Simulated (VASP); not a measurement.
# CaGaSiH (P3m1) in VASP: single point with LDA

Aim: the single point of CaGaSiH with LDA.

All numbers are computed with VASP 6.6.1; they aren't measurements. Logs are shortened: lines on timing, memory, paths and dates and some standing lists are left out, and cuts for length are marked.

**1. The structure**

It takes space group P3m1 (No. 156, trigonal). Conventional cell: a = 4.091 Å, b = 4.091 Å, c = 4.763 Å, α = 90.00°, β = 90.00°, γ = 120.00°. Around Ca (site symmetry 3m) lie 3 H at 2.39 Å. Ga (site symmetry 3m) is surrounded by 1 H at 1.75 Å. Si (site symmetry 3m) has 3 Ga at 2.43 Å as nearest neighbours. H (site symmetry 3m) has 1 Ga at 1.75 Å as nearest neighbours.

**2. Single point, LDA**

The input, INCAR:

```
PREC = Accurate
ENCUT = 520
EDIFF = 1E-6
ISMEAR = 0
SIGMA = 0.1
LREAL = F
LASPH = T
NELM = 60
ALGO = Normal
ISIF = 2
LWAVE = F
LCHARG = T
GGA = CA
LELF = T
LVHAR = T
NBANDS = 22
```

The input, KPOINTS:

```
Automatic mesh
0
Gamma
  6 6 4
```

The input, POSCAR:

```
CaGaSiH
1.0
    4.0911015028      0.0000000000      0.0000000000
   -2.0455507514      3.5429978309      0.0000000000
    0.0000000000      0.0000000000      4.7628000000
Ca Ga Si H
1 1 1 1
Direct
    0.3333333333      0.6666666667      0.0000000000
    0.0000000000      0.0000000000      0.5568000000
    0.6666666667      0.3333333333      0.4337000000
    0.0000000000      0.0000000000      0.9250000000
```

Potentials or basis: VASP PAW LDA potentials, release 64 (Ca_sv, Ga_d, Si, H).

Command:

```bash
> cat potpaw_LDA.64/Ca_sv/POTCAR potpaw_LDA.64/Ga_d/POTCAR potpaw_LDA.64/Si/POTCAR potpaw_LDA.64/H/POTCAR > POTCAR
> mpirun -np 1 vasp_std > vasp.out
```

OUTCAR:

```text
PREC = Accurate
   ENCUT = 520
   EDIFF = 1E-6
   ISMEAR = 0
   LREAL = F
   LASPH = T
   NELM = 60
   ISIF = 2
   GGA = CA

 ion  position               nearest neighbor table
   1  0.333  0.667  0.000-   3 3.14   3 3.14   3 3.14
   2  0.000  0.000  0.557-   4 1.75   3 2.43   3 2.43   3 2.43
   3  0.667  0.333  0.434-   2 2.43   2 2.43   2 2.43   1 3.14   1 3.14   1 3.14
   4  0.000  0.000  0.925-   2 1.75

  LATTYP: Found a hexagonal cell.
 ALAT       =     4.0911015028
 C/A-ratio  =     1.1641852437

  Lattice vectors:

 A1 = (   4.0911015028,   0.0000000000,   0.0000000000)
 A2 = (  -2.0455507514,   3.5429978309,   0.0000000000)
 A3 = (   0.0000000000,   0.0000000000,   4.7628000000)

Analysis of symmetry for initial positions (statically):
=====================================================================
 Subroutine PRICEL returns:
 Original cell was already a primitive cell.

 Routine SETGRP: Setting up the symmetry group for a
 hexagonal supercell.

 Subroutine GETGRP returns: Found  6 space group operations
 (whereof  6 operations were pure point group operations)
 out of a pool of 24 trial point group operations.

The static configuration has the point symmetry C_3v.

Analysis of symmetry for dynamics (positions and initial velocities):
=====================================================================
 Subroutine PRICEL returns:
 Original cell was already a primitive cell.

 Routine SETGRP: Setting up the symmetry group for a
 hexagonal supercell.

 Subroutine GETGRP returns: Found  6 space group operations
 (whereof  6 operations were pure point group operations)
 out of a pool of 24 trial point group operations.

The dynamic configuration has the point symmetry C_3v.

 Subroutine INISYM returns: Found  6 space group operations
 (whereof  6 operations are pure point group operations),
 and found     1 'primitive' translations

----------------------------------------------------------------------------------------

                                     Primitive cell

  volume of cell :      69.0357

  direct lattice vectors                    reciprocal lattice vectors
     4.091101503  0.000000000  0.000000000     0.244432948  0.141123428  0.000000000
    -2.045550751  3.542997831  0.000000000     0.000000000  0.282246856  0.000000000
[... 86 lines left out ...]
   ENCUT  =  520.0 eV  38.22 Ry    6.18 a.u.   7.61  7.61  8.86*2*pi/ulx,y,z
   NELM   =     60;   NELMIN=  2; NELMDL= -5     # of ELM steps
   EDIFF  = 0.1E-05   stopping-criterion for ELM
   LREAL  =      F    real-space projection
   EDIFFG = 0.1E-04   stopping-criterion for IOM
   NSW    =      0    number of steps for IOM
   IBRION =     -1    ionic relax: 0-MD 1-quasi-New 2-CG
   NFREE  =      0    steps in history (QN), initial steepest desc. (CG)
   ISIF   =      2    stress and relaxation
   ISYM   =      2    0-nonsym 1-usesym 2-fastsym
   POTIM  = 0.5000    time-step for ionic-motion
   TEBEG  =    0.0;   TEEND  =   0.0 temperature during run
   PSTRESS=    0.0 pullay stress
   NELECT =      28.0000    total number of electrons
   NUPDOWN=      -1.0000    fix difference up-down
   EMIN   =  10.00;   EMAX   =-10.00  energy-range for DOS
   EFERMI =   0.00;   METHOD = LEGACY
   ISMEAR =     0;   SIGMA  =   0.10  broadening in eV -4-tet -1-fermi 0-gaus
   EFERMI_NEDOS =   21; number of points for ismear=-14 and -15
   IALGO  =     38    algorithm
   IMIX   =      4    mixing-type and parameters
     AMIX     =   0.40;   BMIX     =  1.00
     AMIX_MAG =   1.60;   BMIX_MAG =  1.00
  volume/ion in A,a.u.               =      17.26       116.47
  Fermi-wavevector in a.u.,A,eV,Ry     =   1.211815  2.289998 19.980098  1.468496
  Thomas-Fermi vector in A             =   2.347319
   LORBIT       =      0    0 simple, 1 ext, 2 COOP (PROOUT), +10 PAW based schemes
   GGA     = CA    functional components
   LHFCALC =     F    Hartree Fock is set to
   AEXX    =    0.0000 exact exchange contribution
   IVDW    =     0    specifies the selected vdW correction
   LEPSILON=     F    determine dielectric tensor
   LRPA    =     F    only Hartree local field effects (RPA)
 non-spin polarized calculation
 Gauss-broadening in eV      SIGMA  =   0.10
  energy-cutoff  :      520.00
  volume of cell :       69.04
 maximum number of plane-waves:      1884
   NGX = 15   NGY = 15   NGZ = 17

 number of electron      28.0000001 magnetization

 Free energy of the ion-electron system (eV)
  ---------------------------------------------------
  ext. energy  EPLUGINS =         0.00000000
  ---------------------------------------------------
  free energy    TOTEN  =       -17.01233456 eV

  energy without entropy =      -17.01140110  energy(sigma->0) =      -17.01186783

 E-fermi :   4.8469     XC(G=0): -10.0775

 val. band max:        4.8186396841   @ k =   0.0000   0.0000   0.5000
 cond. band min:       4.9318278365   @ k =   0.5000   0.0000   0.0000
 fundamental gap:      0.1131881524
 Fermi energy:         4.8469026276

 k-point     1 :       0.0000    0.0000    0.0000
  band No.  band energies     occupation
      1     -36.1077      2.00000
      2     -17.4890      2.00000
      3     -17.3715      2.00000
      4     -17.3715      2.00000
      5     -10.5211      2.00000
      6     -10.4610      2.00000
[... 589 lines left out ...]
     21      10.5942      0.00000
     22      11.1075      0.00000

------------------------ aborting loop because EDIFF is reached ----------------------------------------

  FORCE on cell =-STRESS in cart. coord.  units (eV):
  Direction    XX          YY          ZZ          XY          YZ          ZX
  --------------------------------------------------------------------------------------
  -------------------------------------------------------------------------------------
  Total       -1.9224634     -1.9224634     -1.7592422      0.0000000      0.0000000      0.0000000
  in kB      -44.6164658    -44.6164658    -40.8284348      0.0000000      0.0000000      0.0000000
  external PRESSURE =     -43.3537888 kB  Pullay stress =       0.0000000 kB

 VOLUME and BASIS-vectors are now :
 -----------------------------------------------------------------------------
  energy-cutoff  :      520.00
  volume of cell :       69.04
      direct lattice vectors                 reciprocal lattice vectors
     4.091101503  0.000000000  0.000000000     0.244432948  0.141123428  0.000000000
    -2.045550751  3.542997831  0.000000000     0.000000000  0.282246856  0.000000000
     0.000000000  0.000000000  4.762800000     0.000000000  0.000000000  0.209960527

 POSITION                                       TOTAL-FORCE (eV/Angst)
 -----------------------------------------------------------------------------------
     -0.00000      2.36200      0.00000         0.000000     -0.000000     -0.029169
      0.00000      0.00000      2.65193        -0.000000     -0.000000      0.002691
      2.04555      1.18100      2.06563        -0.000000      0.000000      0.041569
      0.00000      0.00000      4.40559        -0.000000      0.000000     -0.015091
 -----------------------------------------------------------------------------------
    total drift:                               -0.000000     -0.000000      0.000043

  FREE ENERGIE OF THE ION-ELECTRON SYSTEM (eV)
  ---------------------------------------------------
  free  energy   TOTEN  =       -17.0123345581 eV

  energy  without entropy=      -17.0114010965  energy(sigma->0) =      -17.01186783
```

OSZICAR:

```text
N       E                     dE             d eps       ncg     rms          rms(c)
DAV:   1     0.201821918277E+03    0.20182E+03   -0.13410E+04  1056   0.159E+03
DAV:   2     0.243520905974E+00   -0.20158E+03   -0.19501E+03  1110   0.406E+02
DAV:   3    -0.166213506750E+02   -0.16865E+02   -0.16691E+02  1602   0.958E+01
DAV:   4    -0.174765748174E+02   -0.85522E+00   -0.84982E+00  1710   0.163E+01
DAV:   5    -0.174982857537E+02   -0.21711E-01   -0.21710E-01  1414   0.214E+00    0.576E+00
DAV:   6    -0.171175708218E+02    0.38071E+00   -0.47026E-01  1518   0.733E+00    0.320E+00
DAV:   7    -0.170134176956E+02    0.10415E+00   -0.34274E-01  1326   0.338E+00    0.646E-01
DAV:   8    -0.170126669748E+02    0.75072E-03   -0.39468E-02  1292   0.148E+00    0.246E-01
DAV:   9    -0.170123100957E+02    0.35688E-03   -0.28747E-03  1662   0.325E-01    0.633E-02
DAV:  10    -0.170123298510E+02   -0.19755E-04   -0.17269E-04  1484   0.783E-02    0.317E-02
DAV:  11    -0.170123345409E+02   -0.46898E-05   -0.13792E-05  1700   0.207E-02    0.781E-03
DAV:  12    -0.170123345581E+02   -0.17237E-07   -0.13246E-06  1050   0.903E-03
   1 F= -.17012335E+02 E0= -.17011868E+02  d E =-.933462E-03
```

stdout:

```text
POSCAR found type information on POSCAR CaGaSiH
 POSCAR found :  4 types and       4 ions
 scaLAPACK will be used
 LDA part: xc-table for (Slater(with rela. corr.)+CA(PZ))
 , standard interpolation
 POSCAR, INCAR and KPOINTS ok, starting setup
 FFT: planning ... GRIDC
 FFT: planning ... GRID_SOFT
 FFT: planning ... GRID
 WAVECAR not read
 entering main loop
```

It took 24 s on 1 thread of Intel Xeon Platinum 8488C (Sapphire Rapids), shared host; peak memory 0.18 GiB.

What came out:

```
Free energy            : -17.0123 eV
Pressure               : -4.3 GPa
Largest force          : 0.042 eV/Å
Band gap on the k mesh : 0.11 eV, indirect (least direct gap 1.25 eV)
```

Forces on the atoms (eV/Å):
```
Ca   0.000  0.000 -0.029
Ga   0.000  0.000  0.003
Si   0.000  0.000  0.042
H    0.000  0.000 -0.015
```

Stress tensor (GPa, compression positive):
```
-4.46  0.00  0.00
 0.00 -4.46  0.00
 0.00  0.00 -4.08
```

A k mesh can miss the band edges.
